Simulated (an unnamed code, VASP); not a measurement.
# LaCuSeO in two plane-wave programs, part 2 of 2

One calculation is typed for both programs; each brings its own data sets and cutoff. How far apart do they land? The cell is taken from a series of VASP runs on this material, whose earlier steps may have relaxed, scaled or displaced it; both programs get it as it stands.

VASP 6.6.1 and the unnamed code.

So far: Set-up; the unnamed code: band structure, HSE06.

### 3. VASP: band structure, HSE06

Level of this step: HSE06, no spin polarisation; plane waves and PAW (La, Se, Cu, O) (VASP).

The same cell, functional, mesh and smearing now go to VASP, with its own data sets and cutoff.

Lines of VASP's logs that name or quote its potential files are left out.

The run reads the wave functions of an earlier VASP run, which isn't shown here.

The input, INCAR:

```
SYSTEM = LaCuSeO
PREC = Accurate
ENCUT = 460
EDIFF = 1E-06
NELM = 100
ISMEAR = 0
SIGMA = 0.03
LREAL = .FALSE.
ALGO = Normal
LHFCALC = .TRUE.
AEXX = 0.25
GGA = PE
HFSCREEN = 0.2
LASPH = .TRUE.
NBANDS = 42
PRECFOCK = Fast
LORBIT = 11
LWAVE = .FALSE.
LCHARG = .FALSE.
KPAR = 4
```

The input, POSCAR:

```
LaCuSeO
1.0
    4.0671200000      0.0000000000      0.0000000000
    0.0000000000      4.0671200000      0.0000000000
    0.0000000000      0.0000000000      8.7975000000
La Se Cu O
2 2 2 2
Direct
    0.0000000000      0.5000000000      0.8615238385
    0.5000000000      0.0000000000      0.1384761615
    0.0000000000      0.5000000000      0.3353802101
    0.5000000000      0.0000000000      0.6646197899
    0.0000000000      0.0000000000      0.5000000000
    0.5000000000      0.5000000000      0.5000000000
    0.0000000000      0.0000000000      0.0000000000
    0.5000000000      0.5000000000      0.0000000000
```

The input, KPOINTS:

```
Automatic mesh
0
Gamma
4 4 2
0 0 0
```

The input, KPOINTS_OPT:

```
Line mode
8
Line-mode
Reciprocal
  0.00000000   0.00000000   0.00000000 GAMMA
  0.00000000   0.50000000   0.00000000 X

  0.00000000   0.50000000   0.00000000 X
  0.50000000   0.50000000   0.00000000 M

  0.50000000   0.50000000   0.00000000 M
  0.00000000   0.00000000   0.00000000 GAMMA

  0.00000000   0.00000000   0.00000000 GAMMA
  0.00000000   0.00000000   0.50000000 Z

  0.00000000   0.00000000   0.50000000 Z
  0.00000000   0.50000000   0.50000000 R

  0.00000000   0.50000000   0.50000000 R
  0.50000000   0.50000000   0.50000000 A

  0.50000000   0.50000000   0.50000000 A
  0.00000000   0.00000000   0.50000000 Z

  0.00000000   0.50000000   0.00000000 X
  0.00000000   0.50000000   0.50000000 R

  0.50000000   0.50000000   0.00000000 M
  0.50000000   0.50000000   0.50000000 A
```

PAW data sets: La, Se, Cu and O (PBE family, release 64).

The run is started by

```sh
> mpirun -np 8 vasp_std
```

Numbers of over 12 decimals in the logs are rounded to 6 here.

The program printed:

```text
[banner, memory and clock lines left out]
running    8 mpi-ranks, on    1 nodes
 distrk:  each k-point on    2 cores,    4 groups
 distr:  one band on    1 cores,    2 groups

 POSCAR found type information on POSCAR LaSeCuO
 POSCAR found :  4 types and       8 ions
|                                                                             |
|           W    W    AA    RRRRR   N    N  II  N    N   GGGG   !!!           |
|           W    W   A  A   R    R  NN   N  II  NN   N  G    G  !!!           |
|           W    W  A    A  R    R  N N  N  II  N N  N  G       !!!           |
|           W WW W  AAAAAA  RRRRR   N  N N  II  N  N N  G  GGG   !            |
|           WW  WW  A    A  R   R   N   NN  II  N   NN  G    G                |
|           W    W  A    A  R    R  N    N  II  N    N   GGGG   !!!           |
|                                                                             |
|     For optimal performance we recommend to set                             |
|       NCORE = 2 up to number-of-cores-per-socket                            |
|     NCORE specifies how many cores store one orbital (NPAR=cpu/NCORE).      |
|     This setting can greatly improve the performance of VASP for DFT.       |
|     The default, NCORE=1 might be grossly inefficient on modern             |
|     multi-core architectures or massively parallel machines. Do your        |
|     Unfortunately you need to use the default for GW and RPA                |
|     calculations (for HF NCORE is supported but not extensively tested      |
|     yet).                                                                   |
|                                                                             |

 LDA part: xc-table for (Slater+PW92), standard interpolation
 found WAVECAR, reading the header
 POSCAR, INCAR and KPOINTS ok, starting setup
 FFT: planning ... GRIDC
 FFT: planning ... GRID_SOFT
 FFT: planning ... GRID
 reading WAVECAR
 the WAVECAR file was read successfully
 initial charge from wavefunction
 entering main loop
       N       E                     dE             d eps       ncg     rms          rms(c)
DAV:   1    -0.582962159297E+02   -0.58296E+02   -0.75493E+00  1824   0.480E+01    0.473E+00
DAV:   2    -0.580005866796E+02    0.29563E+00   -0.31759E+00  1384   0.422E+01    0.191E+00
DAV:   3    -0.580622211471E+02   -0.61634E-01   -0.63642E-01  1904   0.719E+00    0.135E+00
DAV:   4    -0.580589319028E+02    0.32892E-02   -0.90589E-02  1712   0.620E+00    0.836E-01
DAV:   5    -0.580597269127E+02   -0.79501E-03   -0.26925E-02  1992   0.208E+00    0.518E-01
DAV:   6    -0.580595900756E+02    0.13684E-03   -0.63930E-03  1768   0.111E+00    0.285E-01
DAV:   7    -0.580597501106E+02   -0.16003E-03   -0.14946E-03  2000   0.419E-01    0.165E-01
DAV:   8    -0.580597173651E+02    0.32745E-04   -0.25663E-04  1984   0.133E-01    0.940E-02
DAV:   9    -0.580597265815E+02   -0.92164E-05   -0.97459E-05  1912   0.836E-02    0.541E-02
DAV:  10    -0.580597272379E+02   -0.65646E-06   -0.11949E-05  1832   0.314E-02    0.307E-02
DAV:  11    -0.580597284782E+02   -0.12402E-05   -0.76113E-06  1508   0.203E-02    0.178E-02
DAV:  12    -0.580597292167E+02   -0.73852E-06   -0.94770E-07   890   0.108E-02
   1 F= -.58059729E+02 E0= -.58059729E+02  d E =-.233788E-27
 Start KPOINTS_OPT (optional k-point list driver)
k-point batch [1-12\72]
       N       E                     dE             ncg
DAV:   1     0.846416575702E+04   -0.44544E+04     1016
DAV:   2     0.104980680036E+04   -0.74144E+04     1088
DAV:   3    -0.150719541408E+04   -0.25570E+04     1584
DAV:   4    -0.221826344783E+04   -0.71107E+03     1848
DAV:   5    -0.228121794230E+04   -0.62954E+02     1952
DAV:   6    -0.228601979357E+04   -0.48019E+01     2000
DAV:   7    -0.228666063483E+04   -0.64084E+00     1992
DAV:   8    -0.228678861900E+04   -0.12798E+00     2000
DAV:   9    -0.228681449719E+04   -0.25878E-01     1984
DAV:  10    -0.228682000601E+04   -0.55088E-02     1992
DAV:  11    -0.228682114469E+04   -0.11387E-02     1968
DAV:  12    -0.228682137350E+04   -0.22881E-03     1560
DAV:  13    -0.228682142160E+04   -0.48097E-04     1304
DAV:  14    -0.228682143139E+04   -0.97860E-05     1160
DAV:  15    -0.228682143328E+04   -0.18938E-05     1016
DAV:  16    -0.228682143359E+04   -0.30864E-06      896
[...]
k-point batch [61-72\72]
       N       E                     dE             ncg
DAV:   1     0.821120637801E+04   -0.15935E+05     1008
DAV:   2     0.932964328368E+03   -0.72782E+04     1096
DAV:   3    -0.153770619612E+04   -0.24707E+04     1560
DAV:   4    -0.226174481044E+04   -0.72404E+03     1828
DAV:   5    -0.233612519240E+04   -0.74380E+02     1992
DAV:   6    -0.234072177595E+04   -0.45966E+01     2000
DAV:   7    -0.234135487025E+04   -0.63309E+00     1976
DAV:   8    -0.234148752254E+04   -0.13265E+00     2000
DAV:   9    -0.234151294406E+04   -0.25422E-01     1976
DAV:  10    -0.234151777997E+04   -0.48359E-02     1992
DAV:  11    -0.234151867725E+04   -0.89728E-03     1960
DAV:  12    -0.234151885405E+04   -0.17681E-03     1728
DAV:  13    -0.234151888710E+04   -0.33051E-04     1232
DAV:  14    -0.234151889316E+04   -0.60556E-05     1120
DAV:  15    -0.234151889425E+04   -0.10888E-05      992
DAV:  16    -0.234151889444E+04   -0.19680E-06      872
```

From OUTCAR (step 3):

```text
ion  position               nearest neighbor table
   1  0.000  0.500  0.862-   7 2.37   8 2.37   7 2.37   8 2.37
   2  0.500  0.000  0.138-   7 2.37   8 2.37   8 2.37   7 2.37
   3  0.000  0.500  0.335-   5 2.50   6 2.50   5 2.50   6 2.50
   4  0.500  0.000  0.665-   5 2.50   6 2.50   6 2.50   5 2.50
   5  0.000  0.000  0.500-   3 2.50   4 2.50   3 2.50   4 2.50
   6  0.500  0.500  0.500-   3 2.50   4 2.50   4 2.50   3 2.50
   7  0.000  0.000  0.000-   1 2.37   2 2.37   1 2.37   2 2.37
   8  0.500  0.500  0.000-   1 2.37   2 2.37   2 2.37   1 2.37

  LATTYP: Found a simple tetragonal cell.
 ALAT       =     4.0671200000
 C/A-ratio  =     2.1630785421

 Subroutine GETGRP returns: Found 16 space group operations
 (whereof  8 operations were pure point group operations)

The static configuration has the point symmetry D_2d.
 The point group associated with its full space group is D_4h.

 Found     12 irreducible k-points:

   k-points           NKPTS =     12   k-points in BZ     NKDIM =     32   number of bands    NBANDS=     42

   dimension x,y,z NGX =    28 NGY =   28 NGZ =   64
   dimension x,y,z NGXF=    56 NGYF=   56 NGZF=  128

   ENCUT  =  460.0 eV  33.81 Ry    5.81 a.u.   7.11  7.11 15.38*2*pi/ulx,y,z

   NELECT =      68.0000    total number of electrons

 k-points in reciprocal lattice and weights: Automatic mesh
   0.00000000  0.00000000  0.00000000       0.031
   0.25000000  0.00000000  0.00000000       0.125
   0.50000000  0.00000000  0.00000000       0.062
   0.25000000  0.25000000  0.00000000       0.125
   0.50000000  0.25000000  0.00000000       0.125
   0.50000000  0.50000000  0.00000000       0.031
   0.00000000  0.00000000  0.50000000       0.031
   0.25000000  0.00000000  0.50000000       0.125
   0.50000000  0.00000000  0.50000000       0.062
   0.25000000  0.25000000  0.50000000       0.125
   0.50000000  0.25000000  0.50000000       0.125
   0.50000000  0.50000000  0.50000000       0.031

  exchange ACFDT corr.  =         0.00000000  see jH, gK, PRB 81, 115126

 average (electrostatic) potential at core
       1 -93.1950       2 -93.1950       3 -47.5654       4 -47.5654       5 -55.6888
       6 -55.6888       7 -61.8047       8 -61.8047

 E-fermi :   6.5910

 k-point     1 :       0.0000    0.0000    0.0000
  band No.  band energies     occupation
    ...
     30       4.3521      2.00000
     31       4.3521      2.00000
     32       5.9756      2.00000
     33       6.3650      2.00000
     34       6.3650      2.00000
     35       9.0714      0.00000
     36       9.1072      0.00000
     37       9.2676      0.00000
     38      10.1497      0.00000
     39      10.8671      0.00000
    ...

 k-point     2 :       0.2500    0.0000    0.0000
  band No.  band energies     occupation
    ...
     30       3.7704      2.00000
     31       4.9115      2.00000
     32       5.4084      2.00000
     33       5.6674      2.00000
     34       6.1341      2.00000
     35       9.6324      0.00000
     36       9.6528      0.00000
     37      10.7464      0.00000
     38      10.7750      0.00000
     39      10.7800      0.00000
    ...

 k-point     3 :       0.5000    0.0000    0.0000
  band No.  band energies     occupation
    ...
     30       3.4812      2.00000
     31       5.3001      2.00000
     32       5.3001      2.00000
     33       5.5438      2.00000
     34       5.5439      2.00000
     35       9.6261      0.00000
     36       9.6261      0.00000
     37      10.2066      0.00000
     38      10.2066      0.00000
     39      11.4739      0.00000
    ...

  energy-cutoff  :      460.00
  volume of cell :      145.52
      direct lattice vectors                 reciprocal lattice vectors
     4.067120000  0.000000000  0.000000000     0.245874230  0.000000000  0.000000000
     0.000000000  4.067120000  0.000000000     0.000000000  0.245874230  0.000000000
     0.000000000  0.000000000  8.797500000     0.000000000  0.000000000  0.113668656

 POSITION                                       TOTAL-FORCE (eV/Angst)
 -----------------------------------------------------------------------------------
      0.00000      2.03356      7.57926         0.000000      0.000000     -0.056703
      2.03356      0.00000      1.21824         0.000000     -0.000000      0.056703
      0.00000      2.03356      2.95051         0.000000      0.000000     -0.427599
      2.03356      0.00000      5.84699         0.000000      0.000000      0.427599
      0.00000      0.00000      4.39875         0.000000      0.000000      0.000000
      2.03356      2.03356      4.39875         0.000000      0.000000      0.000000
      0.00000      0.00000      0.00000         0.000000      0.000000      0.000000
      2.03356      2.03356      0.00000        -0.000000      0.000000      0.000000
 -----------------------------------------------------------------------------------
    total drift:                                0.000001      0.000018     -0.000004

  FREE ENERGIE OF THE ION-ELECTRON SYSTEM (eV)
  ---------------------------------------------------
  free  energy   TOTEN  =       -58.0597292167 eV

  energy  without entropy=      -58.0597292167  energy(sigma->0) =      -58.05972922

 total charge
# of ion       s       p       d       f       tot
--------------------------------------------------
    1        2.027   5.689   0.613   0.191   8.519
    2        2.027   5.689   0.613   0.191   8.519
    3        1.435   2.478   0.039   0.000   3.953
    4        1.435   2.478   0.039   0.000   3.953
    5        0.310   0.309   9.379   0.000   9.998
    6        0.310   0.309   9.379   0.000   9.998
    7        1.580   3.508   0.000   0.000   5.088
    8        1.580   3.508   0.000   0.000   5.088
--------------------------------------------------
tot         10.704  23.967  20.063   0.381  55.115

[... 3 further parts left out ...]
```

This run has no spin polarisation, so a moment on Cu, if there is one, isn't seen.

### 4. Comparison

Known differences besides the potentials themselves: exact exchange at q = 0 is treated differently, which shows on coarse meshes; VASP keeps PBE cores, the unnamed code makes them for the functional; the data sets hold 104 valence electrons in the unnamed code (default PAW (the set named soft_2) files) and 68 in VASP; the cutoff is 420 eV in the unnamed code and 460 eV in VASP; VASP takes a coarser grid for exact exchange (PRECFOCK = Fast). Total energies have different zeros and are not compared.

Both answers:

```
                     quantity  unnamed  VASP  difference
gap over the path points (eV)   2.709  2.706      +0.003
```

Forces (eV/Å; atoms numbered as in POSCAR):

```
atom       unnamed x, y, z          VASP x, y, z
 La1  0.000, 0.000, -0.065  0.000, 0.000, -0.057
 La2   0.000, 0.000, 0.065   0.000, 0.000, 0.057
 Se3  0.000, 0.000, -0.412  0.000, 0.000, -0.428
 Se4   0.000, 0.000, 0.412   0.000, 0.000, 0.428
 Cu5   0.000, 0.000, 0.000   0.000, 0.000, 0.000
 Cu6   0.000, 0.000, 0.000   0.000, 0.000, 0.000
  O7   0.000, 0.000, 0.000   0.000, 0.000, 0.000
  O8   0.000, 0.000, 0.000   0.000, 0.000, 0.000
```

Levels at points of the path, from each program's valence-band top (eV; 4 filled, then empty):

```
k (reciprocal lattice)                                 unnamed                                    VASP
     0.000 0.000 0.000    -2.02 -0.39 0.00 0.00 2.71 2.73 2.90    -2.01 -0.39 0.00 0.00 2.71 2.74 2.90
     0.000 0.429 0.000  -1.09 -1.02 -1.01 -0.64 3.18 3.46 3.71  -1.08 -1.02 -1.01 -0.64 3.18 3.46 3.73
     0.286 0.500 0.000  -1.93 -1.93 -1.41 -1.41 3.15 3.15 4.57  -1.92 -1.92 -1.41 -1.41 3.16 3.16 4.58
     0.286 0.286 0.000  -1.82 -1.61 -1.25 -1.03 3.32 3.35 4.55  -1.81 -1.60 -1.25 -1.02 3.33 3.35 4.57
     0.000 0.000 0.071  -2.02 -0.42 -0.01 -0.01 2.73 2.74 2.90  -2.01 -0.42 -0.01 -0.01 2.73 2.75 2.91
     0.000 0.000 0.500  -1.93 -0.94 -0.10 -0.10 2.85 3.03 3.25  -1.93 -0.93 -0.10 -0.10 2.87 3.04 3.24
     0.000 0.429 0.500  -0.97 -0.92 -0.91 -0.66 3.26 3.36 3.74  -0.96 -0.92 -0.91 -0.65 3.26 3.36 3.76
     0.357 0.500 0.500  -2.21 -2.21 -1.69 -1.69 3.68 3.68 4.55  -2.20 -2.20 -1.68 -1.68 3.68 3.68 4.56
     0.286 0.286 0.500  -1.81 -1.61 -1.24 -0.96 3.36 3.74 4.44  -1.80 -1.61 -1.23 -0.95 3.37 3.75 4.45
     0.000 0.500 0.143  -1.05 -1.05 -0.82 -0.82 3.26 3.26 3.85  -1.05 -1.05 -0.81 -0.81 3.27 3.27 3.87
```

The forces differ by 5.0 meV/Å r.m.s., which is 4.0 % of the r.m.s. force of 0.12 eV/Å (both taken over all components). Among the levels compared at these points, filled levels agree within 13 meV and empty ones within 20 meV.

### 5. What came out

```yaml
difference_in_gap_over_the_path_points_band_structure_hse06: 0.0033 eV
```

The difference in gap over the path points is 0.0033 eV (band structure, HSE06), within the 0.08 eV picked in this series as the mark of a large difference. Such differences can come from data sets, numerical settings and the points named under the comparisons, not from the functional's error against experiment.

[Lines on the potential files, build, host, timing and source positions are cut from VASP's logs without a mark.]

[Logs are printed without paths, hosts, clocks, repeated set-up lines and the standing remarks that a program may print on its own settings, such as how far it seeks lower states.]

[Hosts, paths, dates, database ids (printed as entryN), source tags and the programs' standing remarks are cut or masked in the printed files.]
